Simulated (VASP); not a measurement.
# AgAu3 (I4/mmm) in VASP: a series of runs

The runs below take AgAu3 through single point, with r2SCAN.

Everything below comes from runs of VASP 6.6.1. Logs are shortened: lines on timing, memory, paths and dates and some standing lists are left out, and cuts for length are marked.

## Step 1: The cell of the first run

Symmetry: I4/mmm, No. 139, tetragonal system. The conventional cell has a = 4.024 Å, b = 4.024 Å, c = 8.103 Å, α = 90.00°, β = 90.00°, γ = 90.00°. Within 3.7 Å of Ag (site symmetry 4/mmm) lie 12 Au at 2.85 to 2.86 Å. Au (site symmetry -4m2) has 8 Au at 2.85 to 2.86 Å and 4 Ag at 2.86 Å within 3.7 Å. Within 3.7 Å of Au (site symmetry 4/mmm) lie 4 Ag at 2.85 Å and 8 Au at 2.86 Å.

## Step 2: Single point, r2SCAN (16.40 Å³/atom)

Contents of POSCAR:

```
AgAu3
1.0
   -2.0118902617      2.0118902617      4.0515488561
    2.0118902617     -2.0118902617      4.0515488561
    2.0118902617      2.0118902617     -4.0515488561
Ag Au
1 3
Direct
    0.0000000000      0.0000000000      0.0000000000
    0.7500000000      0.2500000000      0.5000000000
    0.2500000000      0.7500000000      0.5000000000
    0.5000000000      0.5000000000      0.0000000000
```

Contents of INCAR.step1:

```
SYSTEM = AgAu3
  PREC = Accurate
  ENCUT = 520
  ISMEAR = 0
  SIGMA = 0.1
  LREAL = .FALSE.
  LASPH = .TRUE.
  NELM = 100
  NBANDS = 30
  GGA = PE
  ALGO = Normal
  EDIFF = 1E-4
  LWAVE = .TRUE.
  LCHARG = .FALSE.
```

Contents of INCAR.step2:

```
SYSTEM = AgAu3
  PREC = Accurate
  ENCUT = 520
  EDIFF = 1E-6
  ISMEAR = 0
  SIGMA = 0.1
  LREAL = .FALSE.
  LASPH = .TRUE.
  NELM = 100
  ALGO = Normal
  ISIF = 2
  LWAVE = .FALSE.
  LCHARG = .FALSE.
  METAGGA = R2SCAN
  LMIXTAU = .TRUE.
  NBANDS = 30
  ISTART = 1
```

Contents of KPOINTS:

```
regular mesh
0
G
  14 14 14
  0 0 0
```

Potentials or basis: VASP PAW PBE potentials, release 64 (Ag, Au).

Started as:

```bash
$ cat potpaw_PBE.64/Ag/POTCAR potpaw_PBE.64/Au/POTCAR > POTCAR
$ cp INCAR.step1 INCAR
$ mpirun -np 1 vasp_std > vasp.out
$ cp INCAR.step2 INCAR
$ mpirun -np 1 vasp_std > vasp.out
```

OUTCAR:

```text
SYSTEM = AgAu3
   PREC = Accurate
   ENCUT = 520
   EDIFF = 1E-6
   ISMEAR = 0
   LREAL = .FALSE.
   LASPH = .TRUE.
   NELM = 100
   ISIF = 2
   METAGGA = R2SCAN
   ISTART = 1

 ion  position               nearest neighbor table
   1  0.000  0.000  0.000-   4 2.85   4 2.85   4 2.85   4 2.85   3 2.86   2 2.86   3 2.86   2 2.86
                             2 2.86   2 2.86   3 2.86   3 2.86
   2  0.750  0.250  0.500-   3 2.85   3 2.85   3 2.85   3 2.85   4 2.86   1 2.86   4 2.86   1 2.86
                             4 2.86   4 2.86   1 2.86   1 2.86
   3  0.250  0.750  0.500-   2 2.85   2 2.85   2 2.85   2 2.85   4 2.86   1 2.86   4 2.86   1 2.86
                             1 2.86   1 2.86   4 2.86   4 2.86
   4  0.500  0.500  0.000-   1 2.85   1 2.85   1 2.85   1 2.85   3 2.86   2 2.86   3 2.86   2 2.86
                             3 2.86   3 2.86   2 2.86   2 2.86

  LATTYP: Found a body centered tetragonal cell.
 ALAT       =     4.0237805234
 C/A-ratio  =     2.0138021110

  Lattice vectors:

 A1 = (  -2.0118902617,   2.0118902617,   4.0515488561)
 A2 = (   2.0118902617,  -2.0118902617,   4.0515488561)
 A3 = (   2.0118902617,   2.0118902617,  -4.0515488561)

Analysis of symmetry for initial positions (statically):
=====================================================================
 Subroutine PRICEL returns:
 Original cell was already a primitive cell.

 Routine SETGRP: Setting up the symmetry group for a
 body centered tetragonal supercell.

 Subroutine GETGRP returns: Found 16 space group operations
 (whereof 16 operations were pure point group operations)
 out of a pool of 16 trial point group operations.

The static configuration has the point symmetry D_4h.

Analysis of symmetry for dynamics (positions and initial velocities):
=====================================================================
 Subroutine PRICEL returns:
 Original cell was already a primitive cell.

 Routine SETGRP: Setting up the symmetry group for a
 body centered tetragonal supercell.

 Subroutine GETGRP returns: Found 16 space group operations
 (whereof 16 operations were pure point group operations)
 out of a pool of 16 trial point group operations.

The dynamic configuration has the point symmetry D_4h.

 Subroutine INISYM returns: Found 16 space group operations
 (whereof 16 operations are pure point group operations),
 and found     1 'primitive' translations

----------------------------------------------------------------------------------------

                                     Primitive cell

  volume of cell :      65.5979

  direct lattice vectors                    reciprocal lattice vectors
    -2.011890262  2.011890262  4.051548856     0.000000000  0.248522501  0.123409594
     2.011890262 -2.011890262  4.051548856     0.248522501  0.000000000  0.123409594
     2.011890262  2.011890262 -4.051548856     0.248522501  0.248522501  0.000000000

  length of vectors
     4.950803267  4.950803267  4.950803267     0.277476777  0.277476777  0.351463892

  position of ions in fractional coordinates (direct lattice)
     0.000000000  0.000000000  0.000000000
     0.750000000  0.250000000  0.500000000
     0.250000000  0.750000000  0.500000000
     0.500000000  0.500000000  0.000000000

  ion indices of the primitive-cell ions
   primitive index   ion index
                 1           1
                 2           2
                 3           3
                 4           4

----------------------------------------------------------------------------------------

 KPOINTS: regular mesh

Automatic generation of k-mesh.
 Grid dimensions read from file:
 generate k-points for:   14   14   14

 Generating k-lattice:

  Cartesian coordinates                     Fractional coordinates (reciprocal lattice)
     0.000000000  0.017751607  0.008814971     0.071428571  0.000000000 -0.000000000
     0.017751607  0.000000000  0.008814971     0.000000000  0.071428571 -0.000000000
     0.017751607  0.017751607  0.000000000     0.000000000  0.000000000  0.071428571

  Length of vectors
     0.019819770  0.019819770  0.025104564

  Shift w.r.t. Gamma in fractional coordinates (k-lattice)
     0.000000000  0.000000000  0.000000000

 Subroutine IBZKPT returns following result:
 ===========================================

 Found    244 irreducible k-points:

 Following reciprocal coordinates:
            Coordinates               Weight
  0.000000  0.000000  0.000000      1.000000
  0.071429  0.000000  0.000000      8.000000
  0.142857 -0.000000  0.000000      8.000000
  0.214286  0.000000 -0.000000      8.000000
  0.285714  0.000000  0.000000      8.000000
  0.357143  0.000000  0.000000      8.000000
[... 16 lines left out ...]
  0.214286  0.142857  0.000000     16.000000
  0.285714  0.142857  0.000000     16.000000
 [... further k-points ...]
   k-points           NKPTS =    244   k-points in BZ     NKDIM =    244   number of bands    NBANDS=     30
   number of dos      NEDOS =    301   number of ions     NIONS =      4
   total plane-waves  NPLWV =  64000
   dimension x,y,z NGX =    40 NGY =   40 NGZ =   40
   dimension x,y,z NGXF=    80 NGYF=   80 NGZF=   80
   ions per type =               1   3
   NGX,Y,Z   is equivalent  to a cutoff of  13.43, 13.43, 13.43 a.u.
   NGXF,Y,Z  is equivalent  to a cutoff of  26.86, 26.86, 26.86 a.u.
 SYSTEM =  AgAu3
   PREC   = accura    normal or accurate (medium, high low for compatibility)
   ISTART =      1    job   : 0-new  1-cont  2-samecut
   ICHARG =      0    charge: 1-file 2-atom 10-const
   ISPIN  =      1    spin polarized calculation?
   LNONCOLLINEAR =      F non collinear calculations
   LSORBIT =      F    spin-orbit coupling
   LASPH  =      T    aspherical Exc in radial PAW
   ENCUT  =  520.0 eV  38.22 Ry    6.18 a.u.   9.21  9.21  9.21*2*pi/ulx,y,z
   NELM   =    100;   NELMIN=  2; NELMDL=  0     # of ELM steps
   EDIFF  = 0.1E-05   stopping-criterion for ELM
   LREAL  =      F    real-space projection
[... 7 lines left out ...]
   TEBEG  =    0.0;   TEEND  =   0.0 temperature during run
   PSTRESS=    0.0 pullay stress
   NELECT =      44.0000    total number of electrons
   NUPDOWN=      -1.0000    fix difference up-down
   EMIN   =  10.00;   EMAX   =-10.00  energy-range for DOS
   EFERMI =   0.00;   METHOD = LEGACY
   ISMEAR =     0;   SIGMA  =   0.10  broadening in eV -4-tet -1-fermi 0-gaus
   EFERMI_NEDOS =   21; number of points for ismear=-14 and -15
   IALGO  =     38    algorithm
   IMIX   =      4    mixing-type and parameters
     AMIX     =   0.40;   BMIX     =  1.00
     AMIX_MAG =   1.60;   BMIX_MAG =  1.00
  volume/ion in A,a.u.               =      16.40       110.67
  Fermi-wavevector in a.u.,A,eV,Ry     =   1.433054  2.708079 27.941513  2.053643
  Thomas-Fermi vector in A             =   2.552614
   LORBIT       =      0    0 simple, 1 ext, 2 COOP (PROOUT), +10 PAW based schemes
   METAGGA = R2SCAN    functional components
   LHFCALC =     F    Hartree Fock is set to
   AEXX    =    0.0000 exact exchange contribution
   IVDW    =     0    specifies the selected vdW correction
   LEPSILON=     F    determine dielectric tensor
   LRPA    =     F    only Hartree local field effects (RPA)
 non-spin polarized calculation
 Gauss-broadening in eV      SIGMA  =   0.10
  energy-cutoff  :      520.00
  volume of cell :       65.60
 maximum number of plane-waves:      1795
 NGX is ok and might be reduce to    40
   NGX = 19   NGY = 19   NGZ = 19

 number of electron      43.9999998 magnetization

 Free energy of the ion-electron system (eV)
  ---------------------------------------------------
  ext. energy  EPLUGINS =         0.00000000
  ---------------------------------------------------
  free energy    TOTEN  =      -173.23054996 eV

  energy without entropy =     -173.22570595  energy(sigma->0) =     -173.22812796

 E-fermi :   9.7282     XC(G=0): -13.7352

 val. band max:        9.7151693887   @ k =   0.2143   0.1429   0.1429
 cond. band min:       9.7370281218   @ k =  -0.2143  -0.4286   0.2143
 fundamental gap:      0.0218587331
 Fermi energy:         9.7282044937

 k-point     1 :       0.0000    0.0000    0.0000
  band No.  band energies     occupation
      1      -0.3054      2.00000
      2       2.1990      2.00000
      3       2.4409      2.00000
      4       3.1959      2.00000
      5       3.3370      2.00000
      6       4.0923      2.00000
[... 22 lines left out ...]
     29      17.3002      0.00000
     30      19.1351      0.00000

 k-point     2 :       0.0714    0.0000    0.0000
  band No.  band energies     occupation
      1      -0.2278      2.00000
      2       2.2454      2.00000
      3       2.4810      2.00000
      4       3.2085      2.00000
      5       3.3409      2.00000
      6       3.8693      2.00000
[... 22 lines left out ...]
     29      17.6347      0.00000
     30      19.6409      0.00000

 k-point     3 :       0.1429   -0.0000    0.0000
  band No.  band energies     occupation
      1       0.0014      2.00000
      2       2.3818      2.00000
      3       2.6004      2.00000
      4       3.2145      2.00000
      5       3.3429      2.00000
      6       3.7067      2.00000
[... 22 lines left out ...]
     29      17.8888      0.00000
     30      20.3387      0.00000

 k-point     4 :       0.2143    0.0000   -0.0000
  band No.  band energies     occupation
      1       0.3702      2.00000
      2       2.5993      2.00000
      3       2.7954      2.00000
      4       3.1403      2.00000
      5       3.3859      2.00000
      6       3.5785      2.00000
[... 22 lines left out ...]
     29      18.7050      0.00000
     30      19.9806      0.00000

 k-point     5 :       0.2857    0.0000    0.0000
  band No.  band energies     occupation
      1       0.8563      2.00000
      2       2.8805      2.00000
      3       3.0596      2.00000
      4       3.0835      2.00000
      5       3.4341      2.00000
      6       3.5058      2.00000
[... 22 lines left out ...]
     29      19.4785      0.00000
     30      19.8061      0.00000
[... 526 lines left out ...]
     29      18.2064      0.00000
     30      19.9270      0.00000

 k-point    22 :       0.1429    0.1429    0.0000
  band No.  band energies     occupation
      1       0.4000      2.00000
      2       2.5333      2.00000
      3       2.8557      2.00000
      4       3.0434      2.00000
      5       3.0690      2.00000
      6       3.5144      2.00000
[... 22 lines left out ...]
     29      19.4418      0.00000
     30      20.1847      0.00000

 k-point    23 :       0.2143    0.1429    0.0000
  band No.  band energies     occupation
      1       0.7826      2.00000
      2       2.6852      2.00000
      3       2.9386      2.00000
      4       2.9899      2.00000
      5       3.1179      2.00000
      6       3.5348      2.00000
[... 22 lines left out ...]
     29      20.1472      0.00000
     30      21.1592      0.00000

 k-point    24 :       0.2857    0.1429    0.0000
  band No.  band energies     occupation
      1       1.2438      2.00000
      2       2.8573      2.00000
      3       2.9112      2.00000
      4       2.9726      2.00000
      5       3.4314      2.00000
      6       3.5965      2.00000
[... 22 lines left out ...]
     29      20.8503      0.00000
     30      22.4669      0.00000

 [... further k-points ...]

------------------------ aborting loop because EDIFF is reached ----------------------------------------

  FORCE on cell =-STRESS in cart. coord.  units (eV):
  Direction    XX          YY          ZZ          XY          YZ          ZX
  --------------------------------------------------------------------------------------
  -------------------------------------------------------------------------------------
  Total        4.4464533      4.4464533      4.3954196      0.0000000      0.0000000      0.0000000
  in kB      108.6012103    108.6012103    107.3547528      0.0000000      0.0000000      0.0000000
  external PRESSURE =     108.1857245 kB  Pullay stress =       0.0000000 kB

 VOLUME and BASIS-vectors are now :
 -----------------------------------------------------------------------------
  energy-cutoff  :      520.00
  volume of cell :       65.60
      direct lattice vectors                 reciprocal lattice vectors
    -2.011890262  2.011890262  4.051548856     0.000000000  0.248522501  0.123409594
     2.011890262 -2.011890262  4.051548856     0.248522501  0.000000000  0.123409594
     2.011890262  2.011890262 -4.051548856     0.248522501  0.248522501  0.000000000

 POSITION                                       TOTAL-FORCE (eV/Angst)
 -----------------------------------------------------------------------------------
      0.00000      0.00000      0.00000         0.000000     -0.000000      0.000000
     -0.00000      2.01189      2.02577        -0.000000     -0.000000     -0.000000
      2.01189     -0.00000      2.02577         0.000000      0.000000     -0.000000
      0.00000      0.00000      4.05155         0.000000     -0.000000      0.000000
 -----------------------------------------------------------------------------------
    total drift:                               -0.000000     -0.000000      0.000000

  FREE ENERGIE OF THE ION-ELECTRON SYSTEM (eV)
  ---------------------------------------------------
  free  energy   TOTEN  =      -173.2305499648 eV

  energy  without entropy=     -173.2257059472  energy(sigma->0) =     -173.22812796
```

It took 17 min on 1 thread of Intel Xeon 6975P-C (Granite Rapids), shared host; peak memory 0.57 GiB.

What came out:

```yaml
Free_energy: -173.2305 eV
Pressure: 10.8 GPa
Band_gap_on_the_k_mesh: zero (bands 22 and 23 overlap by 5.10 eV)
```

Stress tensor (GPa, compression positive):
```
10.86  0.00  0.00
 0.00 10.86  0.00
 0.00  0.00 10.74
```

Caveat: the cell stands under pressure; the PAW data sets were made with another functional, which shifts forces and pressure a little; spin-orbit coupling is left out, which moves the levels of the heavy elements.

## Step 3: Single point, r2SCAN

This run uses another cell than the first one, of 17.45 Å³/atom.

Contents of POSCAR:

```
AgAu3
1.0
   -2.0520440525      2.0520440525      4.1431288892
    2.0520440525     -2.0520440525      4.1431288892
    2.0520440525      2.0520440525     -4.1431288892
Ag Au
1 3
Direct
    0.0000000000      0.0000000000      0.0000000000
    0.7500000000      0.2500000000      0.5000000000
    0.2500000000      0.7500000000      0.5000000000
    0.5000000000      0.5000000000      0.0000000000
```

Contents of INCAR.step1:

```
SYSTEM = AgAu3
ALGO = Normal ; EDIFF = 1E-4
ENCUT = 520 ; GGA = PE
ISMEAR = 0 ; LASPH = .True.
LCHARG = .False. ; LREAL = .False.
LWAVE = .True. ; NBANDS = 30
NELM = 100 ; PREC = Accurate
SIGMA = 0.1
```

Contents of INCAR.step2:

```
SYSTEM = AgAu3
ALGO = Normal ; EDIFF = 1E-6
ENCUT = 520 ; ISIF = 2
ISMEAR = 0 ; ISTART = 1
LASPH = .True. ; LCHARG = .True.
LELF = .True. ; LMIXTAU = .True.
LREAL = .False. ; LVHAR = .True.
LWAVE = .False. ; METAGGA = R2SCAN
NBANDS = 30 ; NELM = 100
PREC = Accurate ; SIGMA = 0.1
```

Contents of KPOINTS:

```
k-points
0
Gamma
  14 14 14
  0 0 0
```

Potentials or basis: VASP PAW PBE potentials, release 64 (Ag, Au).

Started as:

```bash
$ cat potpaw_PBE.64/Ag/POTCAR potpaw_PBE.64/Au/POTCAR > POTCAR
$ cp INCAR.step1 INCAR
$ mpirun -np 1 vasp_std > vasp.out
$ cp INCAR.step2 INCAR
$ mpirun -np 1 vasp_std > vasp.out
```

OUTCAR:

```text
SYSTEM = AgAu3
   EDIFF = 1E-6
   ENCUT = 520
   ISIF = 2
   ISMEAR = 0
   ISTART = 1
   LASPH = .True.
   LREAL = .False.
   METAGGA = R2SCAN
   NELM = 100
   PREC = Accurate

 ion  position               nearest neighbor table
   1  0.000  0.000  0.000-   4 2.90   4 2.90   4 2.90   4 2.90   3 2.92   2 2.92   3 2.92   2 2.92
                             2 2.92   2 2.92   3 2.92   3 2.92
   2  0.750  0.250  0.500-   3 2.90   3 2.90   3 2.90   3 2.90   4 2.92   1 2.92   4 2.92   1 2.92
[... 999 lines left out ...]
  Direction    XX          YY          ZZ          XY          YZ          ZX
  --------------------------------------------------------------------------------------
  -------------------------------------------------------------------------------------
  Total        0.1253229      0.1253229      0.0887646      0.0000000      0.0000000      0.0000000
  in kB        2.8772602      2.8772602      2.0379277      0.0000000      0.0000000      0.0000000
  external PRESSURE =       2.5974827 kB  Pullay stress =       0.0000000 kB

 VOLUME and BASIS-vectors are now :
 -----------------------------------------------------------------------------
  energy-cutoff  :      520.00
  volume of cell :       69.78
      direct lattice vectors                 reciprocal lattice vectors
    -2.052044052  2.052044052  4.143128889     0.000000000  0.243659486  0.120681739
     2.052044052 -2.052044052  4.143128889     0.243659486  0.000000000  0.120681739
     2.052044052  2.052044052 -4.143128889     0.243659486  0.243659486  0.000000000

 POSITION                                       TOTAL-FORCE (eV/Angst)
 -----------------------------------------------------------------------------------
      0.00000      0.00000      0.00000         0.000000      0.000000     -0.000000
     -0.00000      2.05204      2.07156        -0.000000      0.000000      0.000000
      2.05204     -0.00000      2.07156        -0.000000     -0.000000     -0.000000
      0.00000      0.00000      4.14313         0.000000      0.000000     -0.000000
 -----------------------------------------------------------------------------------
    total drift:                               -0.000000     -0.000000      0.000000

  FREE ENERGIE OF THE ION-ELECTRON SYSTEM (eV)
  ---------------------------------------------------
  free  energy   TOTEN  =      -173.3675511149 eV

  energy  without entropy=     -173.3624616654  energy(sigma->0) =     -173.36500639
```

OUTCAR.step1:

```text
SYSTEM = AgAu3
   EDIFF = 1E-4
   ENCUT = 520
   GGA = PE
   ISMEAR = 0
[... 1026 lines left out ...]
      0.00000      0.00000      0.00000        -0.000000     -0.000000     -0.000000
     -0.00000      2.05204      2.07156        -0.000000     -0.000000      0.000000
      2.05204     -0.00000      2.07156         0.000000      0.000000      0.000000
      0.00000      0.00000      4.14313        -0.000000     -0.000000     -0.000000
 -----------------------------------------------------------------------------------
    total drift:                               -0.000000     -0.000000      0.000000

  FREE ENERGIE OF THE ION-ELECTRON SYSTEM (eV)
  ---------------------------------------------------
  free  energy   TOTEN  =       -12.5387772211 eV

  energy  without entropy=      -12.5334856986  energy(sigma->0) =      -12.53613146
```

OSZICAR.step1:

```text
N       E                     dE             d eps       ncg     rms          rms(c)
DAV:   1     0.290985372568E+03    0.29099E+03   -0.22621E+04 14688   0.142E+03
DAV:   2    -0.636549877797E+01   -0.29735E+03   -0.28288E+03 15828   0.325E+02
DAV:   3    -0.135526857162E+02   -0.71872E+01   -0.71228E+01 16676   0.524E+01
DAV:   4    -0.135952663513E+02   -0.42581E-01   -0.42573E-01 15828   0.419E+00
DAV:   5    -0.135957012483E+02   -0.43490E-03   -0.43489E-03 16866   0.458E-01    0.151E+01
DAV:   6    -0.126049817588E+02    0.99072E+00   -0.23885E+00 15546   0.113E+01    0.977E+00
DAV:   7    -0.125473277466E+02    0.57654E-01   -0.16304E-01 16212   0.321E+00    0.471E+00
DAV:   8    -0.125394831707E+02    0.78446E-02   -0.17520E-02 15732   0.157E+00    0.363E-01
DAV:   9    -0.125387479362E+02    0.73523E-03   -0.25149E-03 16122   0.764E-01    0.108E-01
DAV:  10    -0.125387772211E+02   -0.29285E-04   -0.29032E-04 13602   0.138E-01
   1 F= -.12538777E+02 E0= -.12536131E+02  d E =-.529152E-02
```

It took 15 min on 1 thread of Intel Xeon 6975P-C (Granite Rapids), shared host; peak memory 0.59 GiB.

Results:

```yaml
Free_energy: -173.3676 eV
Pressure: 0.3 GPa
Band_gap_on_the_k_mesh: zero (bands 22 and 23 overlap by 4.77 eV)
```

Stress tensor (GPa, compression positive):
```
0.29 0.00 0.00
0.00 0.29 0.00
0.00 0.00 0.20
```

Caveat: the PAW data sets were made with another functional, which shifts forces and pressure a little; spin-orbit coupling is left out, which moves the levels of the heavy elements.

The gap in the log of VASP goes by the Fermi energy; the results here count the filled bands.